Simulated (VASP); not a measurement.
# HgPt (P4/mmm) in VASP: single point with r2SCAN

Aim: the single point of HgPt with r2SCAN.

Program: VASP 6.6.1. These are calculated values, not measurements. Logs are shortened: lines on timing, memory, paths and dates and some standing lists are left out, and cuts for length are marked.

### 1 The cell of the first run

Symmetry: P4/mmm, No. 123, tetragonal system. The conventional cell has a = 2.971 Å, b = 2.971 Å, c = 3.825 Å, α = 90.00°, β = 90.00°, γ = 90.00°. Within 3.9 Å of Hg (site symmetry 4/mmm) lie 8 Pt at 2.84 Å and 6 Hg at 2.97 to 3.83 Å. Within 3.9 Å of Pt (site symmetry 4/mmm) lie 8 Hg at 2.84 Å and 6 Pt at 2.97 to 3.83 Å.

### 2 Single point, r2SCAN

POSCAR

```
HgPt
1.0
    2.9710000000      0.0000000000      0.0000000000
    0.0000000000      2.9710000000      0.0000000000
    0.0000000000      0.0000000000      3.8250000000
Hg Pt
1 1
Direct
    0.0000000000      0.0000000000      0.0000000000
    0.5000000000      0.5000000000      0.5000000000
```

INCAR.step1

```
ALGO     = Normal         # electronic algorithm
EDIFF    = 1E-4           # SCF threshold, eV
ENCUT    = 520            # plane-wave cutoff, eV
GGA      = PE             # functional
ISMEAR   = 0              # smearing method
LASPH    = True           # aspherical terms in the spheres
LCHARG   = False          # write CHGCAR
LREAL    = False          # projectors in reciprocal space
LWAVE    = True           # write WAVECAR
NBANDS   = 18             # bands
NELM     = 60             # most SCF steps
PREC     = Accurate       # precision mode
SIGMA    = 0.15           # smearing width, eV
```

INCAR.step2

```
ALGO     = Normal         # electronic algorithm
EDIFF    = 1E-7           # SCF threshold, eV
ENCUT    = 520            # plane-wave cutoff, eV
ISIF     = 2              # what is computed and relaxed
ISMEAR   = 0              # smearing method
ISTART   = 1            
LASPH    = True           # aspherical terms in the spheres
LCHARG   = False          # write CHGCAR
LMIXTAU  = True         
LREAL    = False          # projectors in reciprocal space
LWAVE    = False          # write WAVECAR
METAGGA  = R2SCAN         # meta-GGA
NBANDS   = 18             # bands
NELM     = 60             # most SCF steps
PREC     = Accurate       # precision mode
SIGMA    = 0.15           # smearing width, eV
```

KPOINTS

```
k-points
0
Gamma
  16 16 12
```

Potentials or basis: VASP PAW PBE potentials, release 64 (Hg, Pt).

Run with:

```console
cat potpaw_PBE.64/Hg/POTCAR potpaw_PBE.64/Pt/POTCAR > POTCAR
cp INCAR.step1 INCAR
mpirun -np 1 vasp_std > vasp.out
cp INCAR.step2 INCAR
mpirun -np 1 vasp_std > vasp.out
```

OUTCAR:

```text
EDIFF = 1E-7
   ENCUT = 520
   ISIF = 2
   ISMEAR = 0
   ISTART = 1
   LASPH = True
   LREAL = False
   METAGGA = R2SCAN
   NELM = 60
   PREC = Accurate

 ion  position               nearest neighbor table
   1  0.000  0.000  0.000-   2 2.84   2 2.84   2 2.84   2 2.84   2 2.84   2 2.84   2 2.84   2 2.84

   2  0.500  0.500  0.500-   1 2.84   1 2.84   1 2.84   1 2.84   1 2.84   1 2.84   1 2.84   1 2.84

  LATTYP: Found a simple tetragonal cell.
 ALAT       =     2.9710000000
 C/A-ratio  =     1.2874453046

  Lattice vectors:

 A1 = (   2.9710000000,   0.0000000000,   0.0000000000)
 A2 = (   0.0000000000,   2.9710000000,   0.0000000000)
 A3 = (   0.0000000000,   0.0000000000,   3.8250000000)

Analysis of symmetry for initial positions (statically):
=====================================================================
 Subroutine PRICEL returns:
 Original cell was already a primitive cell.

 Routine SETGRP: Setting up the symmetry group for a
 simple tetragonal supercell.

 Subroutine GETGRP returns: Found 16 space group operations
 (whereof 16 operations were pure point group operations)
 out of a pool of 16 trial point group operations.

The static configuration has the point symmetry D_4h.

Analysis of symmetry for dynamics (positions and initial velocities):
=====================================================================
 Subroutine PRICEL returns:
 Original cell was already a primitive cell.

 Routine SETGRP: Setting up the symmetry group for a
 simple tetragonal supercell.

 Subroutine GETGRP returns: Found 16 space group operations
 (whereof 16 operations were pure point group operations)
 out of a pool of 16 trial point group operations.

The dynamic configuration has the point symmetry D_4h.

 Subroutine INISYM returns: Found 16 space group operations
 (whereof 16 operations are pure point group operations),
 and found     1 'primitive' translations

----------------------------------------------------------------------------------------

                                     Primitive cell

  volume of cell :      33.7627

  direct lattice vectors                    reciprocal lattice vectors
     2.971000000  0.000000000  0.000000000     0.336587008  0.000000000  0.000000000
     0.000000000  2.971000000  0.000000000     0.000000000  0.336587008  0.000000000
     0.000000000  0.000000000  3.825000000     0.000000000  0.000000000  0.261437908

  length of vectors
     2.971000000  2.971000000  3.825000000     0.336587008  0.336587008  0.261437908

  position of ions in fractional coordinates (direct lattice)
     0.000000000  0.000000000  0.000000000
     0.500000000  0.500000000  0.500000000

  ion indices of the primitive-cell ions
   primitive index   ion index
                 1           1
                 2           2

----------------------------------------------------------------------------------------

 KPOINTS: k-points

Automatic generation of k-mesh.
 Grid dimensions read from file:
 generate k-points for:   16   16   12

 Generating k-lattice:

  Cartesian coordinates                     Fractional coordinates (reciprocal lattice)
     0.021036688  0.000000000  0.000000000     0.062500000  0.000000000  0.000000000
     0.000000000  0.021036688  0.000000000     0.000000000  0.062500000  0.000000000
     0.000000000  0.000000000  0.021786492     0.000000000  0.000000000  0.083333333

  Length of vectors
     0.021036688  0.021036688  0.021786492

  Shift w.r.t. Gamma in fractional coordinates (k-lattice)
     0.000000000  0.000000000  0.000000000

 Subroutine IBZKPT returns following result:
 ===========================================

 Found    315 irreducible k-points:

 Following reciprocal coordinates:
            Coordinates               Weight
  0.000000  0.000000  0.000000      1.000000
  0.062500  0.000000  0.000000      4.000000
  0.125000  0.000000  0.000000      4.000000
  0.187500  0.000000  0.000000      4.000000
  0.250000  0.000000  0.000000      4.000000
  0.312500  0.000000  0.000000      4.000000
[... 16 lines left out ...]
  0.437500  0.125000  0.000000      8.000000
  0.500000  0.125000  0.000000      4.000000
 [... further k-points ...]
   k-points           NKPTS =    315   k-points in BZ     NKDIM =    315   number of bands    NBANDS=     18
   number of dos      NEDOS =    301   number of ions     NIONS =      2
   total plane-waves  NPLWV =  16128
   dimension x,y,z NGX =    24 NGY =   24 NGZ =   28
   dimension x,y,z NGXF=    48 NGYF=   48 NGZF=   56
   ions per type =               1   1
   NGX,Y,Z   is equivalent  to a cutoff of  13.43, 13.43, 12.17 a.u.
   NGXF,Y,Z  is equivalent  to a cutoff of  26.86, 26.86, 24.34 a.u.
 SYSTEM =  unknown system
   PREC   = accura    normal or accurate (medium, high low for compatibility)
   ISTART =      1    job   : 0-new  1-cont  2-samecut
   ICHARG =      0    charge: 1-file 2-atom 10-const
   ISPIN  =      1    spin polarized calculation?
   LNONCOLLINEAR =      F non collinear calculations
   LSORBIT =      F    spin-orbit coupling
   LASPH  =      T    aspherical Exc in radial PAW
   ENCUT  =  520.0 eV  38.22 Ry    6.18 a.u.   5.52  5.52  7.11*2*pi/ulx,y,z
   NELM   =     60;   NELMIN=  2; NELMDL=  0     # of ELM steps
   EDIFF  = 0.1E-06   stopping-criterion for ELM
   LREAL  =      F    real-space projection
   EDIFFG = 0.1E-05   stopping-criterion for IOM
   NSW    =      0    number of steps for IOM
   IBRION =     -1    ionic relax: 0-MD 1-quasi-New 2-CG
   NFREE  =      0    steps in history (QN), initial steepest desc. (CG)
   ISIF   =      2    stress and relaxation
   ISYM   =      2    0-nonsym 1-usesym 2-fastsym
   POTIM  = 0.5000    time-step for ionic-motion
   TEBEG  =    0.0;   TEEND  =   0.0 temperature during run
   PSTRESS=    0.0 pullay stress
   NELECT =      22.0000    total number of electrons
   NUPDOWN=      -1.0000    fix difference up-down
   EMIN   =  10.00;   EMAX   =-10.00  energy-range for DOS
   EFERMI =   0.00;   METHOD = LEGACY
   ISMEAR =     0;   SIGMA  =   0.15  broadening in eV -4-tet -1-fermi 0-gaus
   EFERMI_NEDOS =   21; number of points for ismear=-14 and -15
   IALGO  =     38    algorithm
   IMIX   =      4    mixing-type and parameters
     AMIX     =   0.40;   BMIX     =  1.00
     AMIX_MAG =   1.60;   BMIX_MAG =  1.00
  volume/ion in A,a.u.               =      16.88       113.92
  Fermi-wavevector in a.u.,A,eV,Ry     =   1.419287  2.682063 27.407233  2.014375
  Thomas-Fermi vector in A             =   2.540323
   LORBIT       =      0    0 simple, 1 ext, 2 COOP (PROOUT), +10 PAW based schemes
   METAGGA = R2SCAN    functional components
   LHFCALC =     F    Hartree Fock is set to
   AEXX    =    0.0000 exact exchange contribution
   IVDW    =     0    specifies the selected vdW correction
   LEPSILON=     F    determine dielectric tensor
   LRPA    =     F    only Hartree local field effects (RPA)
 non-spin polarized calculation
 Gauss-broadening in eV      SIGMA  =   0.15
  energy-cutoff  :      520.00
  volume of cell :       33.76
 maximum number of plane-waves:       942
 NGX is ok and might be reduce to    24
   NGX = 11   NGY = 11   NGZ = 15

 number of electron      21.9999995 magnetization

 Free energy of the ion-electron system (eV)
  ---------------------------------------------------
  ext. energy  EPLUGINS =         0.00000000
  ---------------------------------------------------
  free energy    TOTEN  =      -100.76806693 eV

  energy without entropy =     -100.76186883  energy(sigma->0) =     -100.76496788

 E-fermi :   7.3901     XC(G=0): -13.7611

 val. band max:        7.3805456979   @ k =   0.3125   0.3125   0.4167
 cond. band min:       7.3908737885   @ k =   0.1875   0.1250   0.3333
 fundamental gap:      0.0103280906
 Fermi energy:         7.3900910708

 k-point     1 :       0.0000    0.0000    0.0000
  band No.  band energies     occupation
      1      -3.5969      2.00000
      2      -1.8878      2.00000
      3      -1.6506      2.00000
      4      -0.1289      2.00000
      5      -0.1289      2.00000
      6       0.5013      2.00000
[... 10 lines left out ...]
     17      23.9695      0.00000
     18      25.9457      0.00000

 k-point     2 :       0.0625    0.0000    0.0000
  band No.  band energies     occupation
      1      -3.5065      2.00000
      2      -1.8474      2.00000
      3      -1.6100      2.00000
      4      -0.1600      2.00000
      5      -0.1141      2.00000
      6       0.4734      2.00000
[... 10 lines left out ...]
     17      24.2394      0.00000
     18      25.7772      0.00000

 k-point     3 :       0.1250    0.0000    0.0000
  band No.  band energies     occupation
      1      -3.2425      2.00000
      2      -1.7410      2.00000
      3      -1.4788      2.00000
      4      -0.2476      2.00000
      5      -0.0714      2.00000
      6       0.3947      2.00000
[... 10 lines left out ...]
     17      24.3105      0.00000
     18      25.2340      0.00000

 k-point     4 :       0.1875    0.0000    0.0000
  band No.  band energies     occupation
      1      -2.8303      2.00000
      2      -1.5917      2.00000
      3      -1.2448      2.00000
      4      -0.3758      2.00000
      5      -0.0059      2.00000
      6       0.2792      2.00000
[... 375 lines left out ...]
      4      -0.5499      2.00000
      5      -0.0892      2.00000
      6       0.7275      2.00000
[... 10 lines left out ...]
     17      21.2501      0.00000
     18      23.1729      0.00000

 k-point    23 :       0.4375    0.1250    0.0000
  band No.  band energies     occupation
      1      -1.1503      2.00000
      2      -0.9468      2.00000
      3      -0.7188      2.00000
      4      -0.5745      2.00000
      5      -0.0927      2.00000
      6       1.4620      2.00000
[... 10 lines left out ...]
     17      20.1983      0.00000
     18      22.2988      0.00000

 k-point    24 :       0.5000    0.1250    0.0000
  band No.  band energies     occupation
      1      -1.0948      2.00000
      2      -0.9746      2.00000
      3      -0.7051      2.00000
      4      -0.5656      2.00000
      5      -0.0945      2.00000
      6       1.8885      2.00000
[... 10 lines left out ...]
     17      20.6215      0.00000
     18      21.8328      0.00000

 [... further k-points ...]

------------------------ aborting loop because EDIFF is reached ----------------------------------------

  FORCE on cell =-STRESS in cart. coord.  units (eV):
  Direction    XX          YY          ZZ          XY          YZ          ZX
  --------------------------------------------------------------------------------------
  -------------------------------------------------------------------------------------
  Total        1.9201552      1.9201552      2.1569097      0.0000000     -0.0000000      0.0000000
  in kB       91.1192585     91.1192585    102.3542311      0.0000000     -0.0000000      0.0000000
  external PRESSURE =      94.8642493 kB  Pullay stress =       0.0000000 kB

 VOLUME and BASIS-vectors are now :
 -----------------------------------------------------------------------------
  energy-cutoff  :      520.00
  volume of cell :       33.76
      direct lattice vectors                 reciprocal lattice vectors
     2.971000000  0.000000000  0.000000000     0.336587008  0.000000000  0.000000000
     0.000000000  2.971000000  0.000000000     0.000000000  0.336587008  0.000000000
     0.000000000  0.000000000  3.825000000     0.000000000  0.000000000  0.261437908

 POSITION                                       TOTAL-FORCE (eV/Angst)
 -----------------------------------------------------------------------------------
      0.00000      0.00000      0.00000         0.000000      0.000000      0.000000
      1.48550      1.48550      1.91250         0.000000      0.000000      0.000000
 -----------------------------------------------------------------------------------
    total drift:                                0.000000      0.000000     -0.000000

  FREE ENERGIE OF THE ION-ELECTRON SYSTEM (eV)
  ---------------------------------------------------
  free  energy   TOTEN  =      -100.7680669308 eV

  energy  without entropy=     -100.7618688317  energy(sigma->0) =     -100.76496788
```

Run time: 7.9 min. Hardware: 1 thread of Intel Xeon Platinum 8259CL at 2.50GHz (Skylake/Cascade Lake), shared host; peak memory 0.32 GiB.

What came out:

```yaml
Free_energy: -100.7681 eV
Pressure: 9.5 GPa
Band_gap_on_the_k_mesh: zero (bands 11 and 12 overlap by 4.24 eV)
```

Levels at points of the mesh, in eV from the Fermi level:
```
           k point  band 9  band 10  band 11  band 12  band 13  band 14
(0.00, 0.00, 0.00)   -1.32    -1.32    -1.07     1.70     7.07     8.86
(0.50, 0.00, 0.00)   -3.73    -2.61    -1.87     0.81     9.25    10.46
(0.50, 0.50, 0.00)   -1.66    -0.10    -0.10    -0.08     4.23     5.54
(0.00, 0.00, 0.50)   -2.55    -2.40    -2.40    -1.24    14.30    14.30
(0.50, 0.00, 0.50)   -1.74    -1.32    -1.22    -1.18     2.79     3.26
(0.50, 0.50, 0.50)   -1.85    -0.07     1.81     5.42     6.20     6.20
```

Caveat: the cell stands under pressure; the PAW data sets were made with another functional, which shifts forces and pressure a little; spin-orbit coupling is left out, which moves the levels of the heavy elements.
